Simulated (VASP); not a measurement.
# YSb: single point with PBE

YSb:

```
CELL_PARAMETERS angstrom
0.00000 3.09500 3.09500
3.09500 0.00000 3.09500
3.09500 3.09500 0.00000
ATOMIC_POSITIONS crystal
Sb 0.00000 0.00000 0.00000
Y 0.50000 0.50000 0.50000
```

```yaml
Program: VASP 6.6.1
Task: single point
Functional: PBE
Potentials_or_basis: VASP PAW PBE potentials, release 64 (Sb, Y_sv)
Cutoff: 520 eV
k_mesh: 8 × 8 × 8
Occupations: gaussian, width 0.03 eV
Spin: no spin polarisation
```

| Item | Value |
| --- | --- |
| Pressure | 0.5 GPa |
| Band gap on the k mesh | none (metal or under the smearing width) |

Levels at points of the mesh, in eV from the Fermi level:
| k point | band 4 | band 5 | band 6 | band 7 | band 8 | band 9 | band 10 | band 11 | band 12 |
| --- | --- | --- | --- | --- | --- | --- | --- | --- | --- |
| (0.00, 0.00, 0.00) | -22.84 | -9.81 | 0.76 | 0.76 | 0.76 | 1.12 | 1.12 | 1.12 | 1.70 |
| (0.50, 0.00, 0.00) | -22.85 | -8.35 | -4.16 | -1.75 | -1.75 | 2.91 | 2.91 | 3.16 | 3.39 |
| (0.50, 0.50, 0.00) | -22.87 | -8.65 | -2.87 | -0.71 | -0.71 | -0.42 | 2.52 | 2.91 | 3.57 |

It took 30 s on 1 thread of Intel(R) Xeon(R) Platinum 8488C (Sapphire Rapids), with other jobs on the host, peak memory 0.22 GiB.

The run has no spin-orbit coupling, so splittings on Sb are missing.
